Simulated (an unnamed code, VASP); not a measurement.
# Cross-check of ZrS2 between VASP and the unnamed code, part 2 of 2

Aim: how closely do two programs agree when they are given the same cell, functional and k mesh? The cell is taken from a series of runs on this material, whose earlier steps may have relaxed, scaled, displaced or heated it; both programs get it as it stands.

VASP 6.6.1 and the unnamed code.

So far: The starting structure; VASP: relaxation of cell and atoms, PBE with D3(BJ); the unnamed code: relaxation of cell and atoms, PBE with D3(BJ); Comparison.

## Step 5: VASP: zone-centre phonons, PBE with D3(BJ)

Level of this step: PBE with D3(BJ); plane waves and PAW (Zr_sv, S) (VASP).

Second derivatives magnify differences that forces hide, and they need a tight electronic threshold.

Contents of INCAR:

```
SYSTEM = ZrS2
PREC = Accurate
ENCUT = 500
EDIFF = 1E-08
NELM = 120
ISMEAR = 0
SIGMA = 0.01
LREAL = .FALSE.
ALGO = Normal
GGA = PE
IVDW = 12
NBANDS = 18
LASPH = .TRUE.
LORBIT = 11
LWAVE = .FALSE.
LCHARG = .FALSE.
ISIF = 2
IBRION = 6
NFREE = 2
POTIM = 0.015
NSW = 1
GGA_COMPAT = .FALSE.
EFERMI = MIDGAP
KPAR = 2
```

Contents of POSCAR:

```
ZrS2
1.0
    3.6351769799      0.0000000000      0.0000000000
   -1.8175884900      3.1481556119      0.0000000000
    0.0000000000      0.0000000000      5.7205035780
Zr S
1 2
Direct
    0.0000000000      0.0000000000      0.0000000000
    0.6666666667      0.3333333333      0.7447428201
    0.3333333333      0.6666666667      0.2552571799
```

Contents of KPOINTS:

```
Automatic mesh
0
Gamma
9 9 4
0 0 0
```

The projector-augmented-wave data sets are Zr_sv and S (PBE family, release 64).

Launch:

```sh
> mpirun -np 2 vasp_std
```

Numbers of over 12 decimals in the logs are rounded to 6 here.

What it wrote:

```text
[... set-up lines as in an earlier step ...]
 entering main loop
       N       E                     dE             d eps       ncg     rms          rms(c)
DAV:   1     0.160944010841E+03    0.16094E+03   -0.11891E+04  1548   0.120E+03
DAV:   2    -0.143046106114E+02   -0.17525E+03   -0.17219E+03  2000   0.284E+02
DAV:   3    -0.232228720282E+02   -0.89183E+01   -0.88794E+01  2608   0.585E+01
DAV:   4    -0.234031919444E+02   -0.18032E+00   -0.18015E+00  2184   0.759E+00
[...]
DAV:  15    -0.213667225502E+02   -0.41363E-07   -0.23926E-07  1822   0.288E-03    0.158E-03
DAV:  16    -0.213667225746E+02   -0.24417E-07   -0.21699E-08  1766   0.947E-04    0.517E-04
DAV:  17    -0.213667225700E+02    0.45602E-08   -0.26502E-09  1008   0.323E-04
   1 F= -.22456473E+02 E0= -.22456473E+02  d E =0.000000E+00
[... from here on, the cycles between the ionic steps are left out ...]
   2 F= -.22456093E+02 E0= -.22456093E+02  d E =0.000000E+00
   3 F= -.22456093E+02 E0= -.22456093E+02  d E =0.000000E+00
   4 F= -.22454839E+02 E0= -.22454839E+02  d E =0.000000E+00
   5 F= -.22454839E+02 E0= -.22454839E+02  d E =0.000000E+00
   6 F= -.22455963E+02 E0= -.22455963E+02  d E =0.000000E+00
   7 F= -.22455963E+02 E0= -.22455963E+02  d E =0.000000E+00
   8 F= -.22455280E+02 E0= -.22455280E+02  d E =0.000000E+00
   9 F= -.22455477E+02 E0= -.22455477E+02  d E =0.000000E+00
 Finite differences progress:
  Degree of freedom:   4/  4
  Displacement:        2/  2
  Total:               8/  8
```

OUTCAR, selected parts (step 5):

```text
 Edisp (eV)   -1.08950

 Edisp (eV)   -1.09000

  Total      -0.16530    -0.16530    -0.22799     0.00000     0.00000    -0.00000
  in kB      -4.04550    -4.04550    -5.57964     0.00000     0.00000    -0.00000
  external pressure =       -4.56 kB  Pullay stress =        0.00 kB

 POSITION                                       TOTAL-FORCE (eV/Angst)
 -----------------------------------------------------------------------------------
      0.00000      0.00000      0.00000         0.000000     -0.000000     -0.108433
      1.81759      1.04939      4.24530        -0.000000      0.000000      0.138506
     -0.00000      2.09877      1.46020         0.000000     -0.000000     -0.030073
 -----------------------------------------------------------------------------------
    total drift:                               -0.000000     -0.000000      0.000088

  FREE ENERGIE OF THE ION-ELECTRON SYSTEM (eV)
  ---------------------------------------------------
  free  energy   TOTEN  =       -22.4554767627 eV

  energy  without entropy=      -22.4554767627  energy(sigma->0) =      -22.45547676

[... 1 part as in an earlier step ...]

[... 2 further parts left out ...]
[key lines of the parts left out:]
E-fermi :   5.6207
```

Levels, forces or a CONTCAR printed for this step are those of its last displaced cell, not of the structure at rest.

## Step 6: unnamed code: zone-centre phonons, PBE with D3(BJ)

The same cell, functional and mesh now go to the unnamed code, which takes its cutoff from its data sets.

The cell is taken from a series of runs on this material, whose earlier steps may have relaxed, scaled, displaced or heated it; both programs get it as it stands.

Contents of input.yaml:

```yaml
crystal:
  lattice:
    - [3.6351769799, 0.0, 0.0]
    - [-1.81758849, 3.1481556119, 0.0]
    - [0.0, 0.0, 5.720503578]
  atoms:
    - { symbol: Zr, position: [0.0, 0.0, 0.0] }
    - { symbol: S, position: [0.6666666667, 0.3333333333, 0.7447428201] }
    - { symbol: S, position: [0.3333333333, 0.6666666667, 0.2552571799] }
kpoints:
  mp_grid: { grid: [9, 9, 4] }
hamiltonian:
  xc: pbe
  dispersion: d3bj
scf:
  occupations: { method: fixed }
output:
  eigenvalues: true
phonons:
  method: dfpt
```

Launch:

```sh
> dft run input.yaml --threads 8 --pin off --max-ram 14336MiB --backend cpu --events-out ev --progress --plain --runs-dir out
```

What it wrote:

```text
[...]
Crystal: 3 atoms, lattice volume = 65.466 Å³
Basis set: ecut = 420 eV, 1255 PW (Γ), exchange–correlation on 50×50×80 points (8 copies of the dense FFT grid, shifted against one another)
Bands: 16, of which v1, the nominal top of the filled ones, is band 12 counted from 1 (11 counted from 0)
Symmetry: 12 space group operations
k-points: 95 of 324 (irreducible under 2 space group operations, time reversal used)
[...]
ASR residual per site (eV/Å²): 2.27e-5 1.05e-4 1.05e-4
  Γ frequencies (cm⁻¹): 0.00 0.00 0.00 156.42 156.42 249.82 249.82 321.19 323.34
  non-analytic LO–TO correction: not included (Born effective charges unavailable; polar crystals: no LO–TO splitting at Γ)
[key lines of the parts left out:]
SCF converged after 9 iterations
Free energy (F): -5993.668431 eV
Fermi energy:    7.793972 eV
```

Wall time 5.7 s (8 threads of Arm Neoverse V2, shared host); peak memory 0.63 GiB.

## Step 7: Differences

What differs besides the data sets and the points named for the pairs above, as far as they apply: fixed occupations in the unnamed code, narrow Gaussian smearing in VASP; the unnamed code takes the dispersion share of the force constants at frozen C6 weights, VASP differentiates the full forces; VASP uses finite displacements, the unnamed code perturbation theory. Total energies have different zeros and are not compared.

Compared:

| quantity | unnamed code | VASP | difference |
| --- | --- | --- | --- |
| optical mode 1 to 2 (cm⁻¹) | 156.4 | 156.3 | +0.09 % |
| optical mode 3 to 4 (cm⁻¹) | 249.8 | 250.2 | -0.13 % |
| optical mode 5 (cm⁻¹) | 321.2 | 321.5 | -0.10 % |
| optical mode 6 (cm⁻¹) | 323.3 | 323.9 | -0.17 % |

Modes are paired by rising frequency, not by their patterns, so a pair may set unlike modes beside each other; they are those without the splitting of longitudinal modes.

## Step 8: Outcome

```json
{
 "difference in volume (relaxation of cell and atoms, PBE with D3(BJ))": "0.079 %",
 "r.m.s. difference of the optical zone-centre modes, each program's sorted by frequency (zone-centre phonons, PBE with D3(BJ))": "0.34 cm⁻¹"
}
```

**Reading.** The difference in volume is 0.079 % (relaxation of cell and atoms, PBE with D3(BJ)), within the 1.2 % picked in this series as the mark of a large difference, as far as the stopping tolerances let one tell. 1 further pair of this series is not shown here. How closely two codes agree says nothing of how well the functional describes the real material.

[Lines on the potential files, build, host, timing and source positions are cut from VASP's logs without a mark.]

[Logs are printed without paths, hosts, clocks, repeated set-up lines and the standing remarks that a program may print on its own settings, such as how far it seeks lower states.]

[Hosts, paths, dates, database ids (printed as entryN), source tags and the programs' standing remarks are cut or masked in the printed files.]

[VASP runs that did not converge can be left out without a line of their own.]
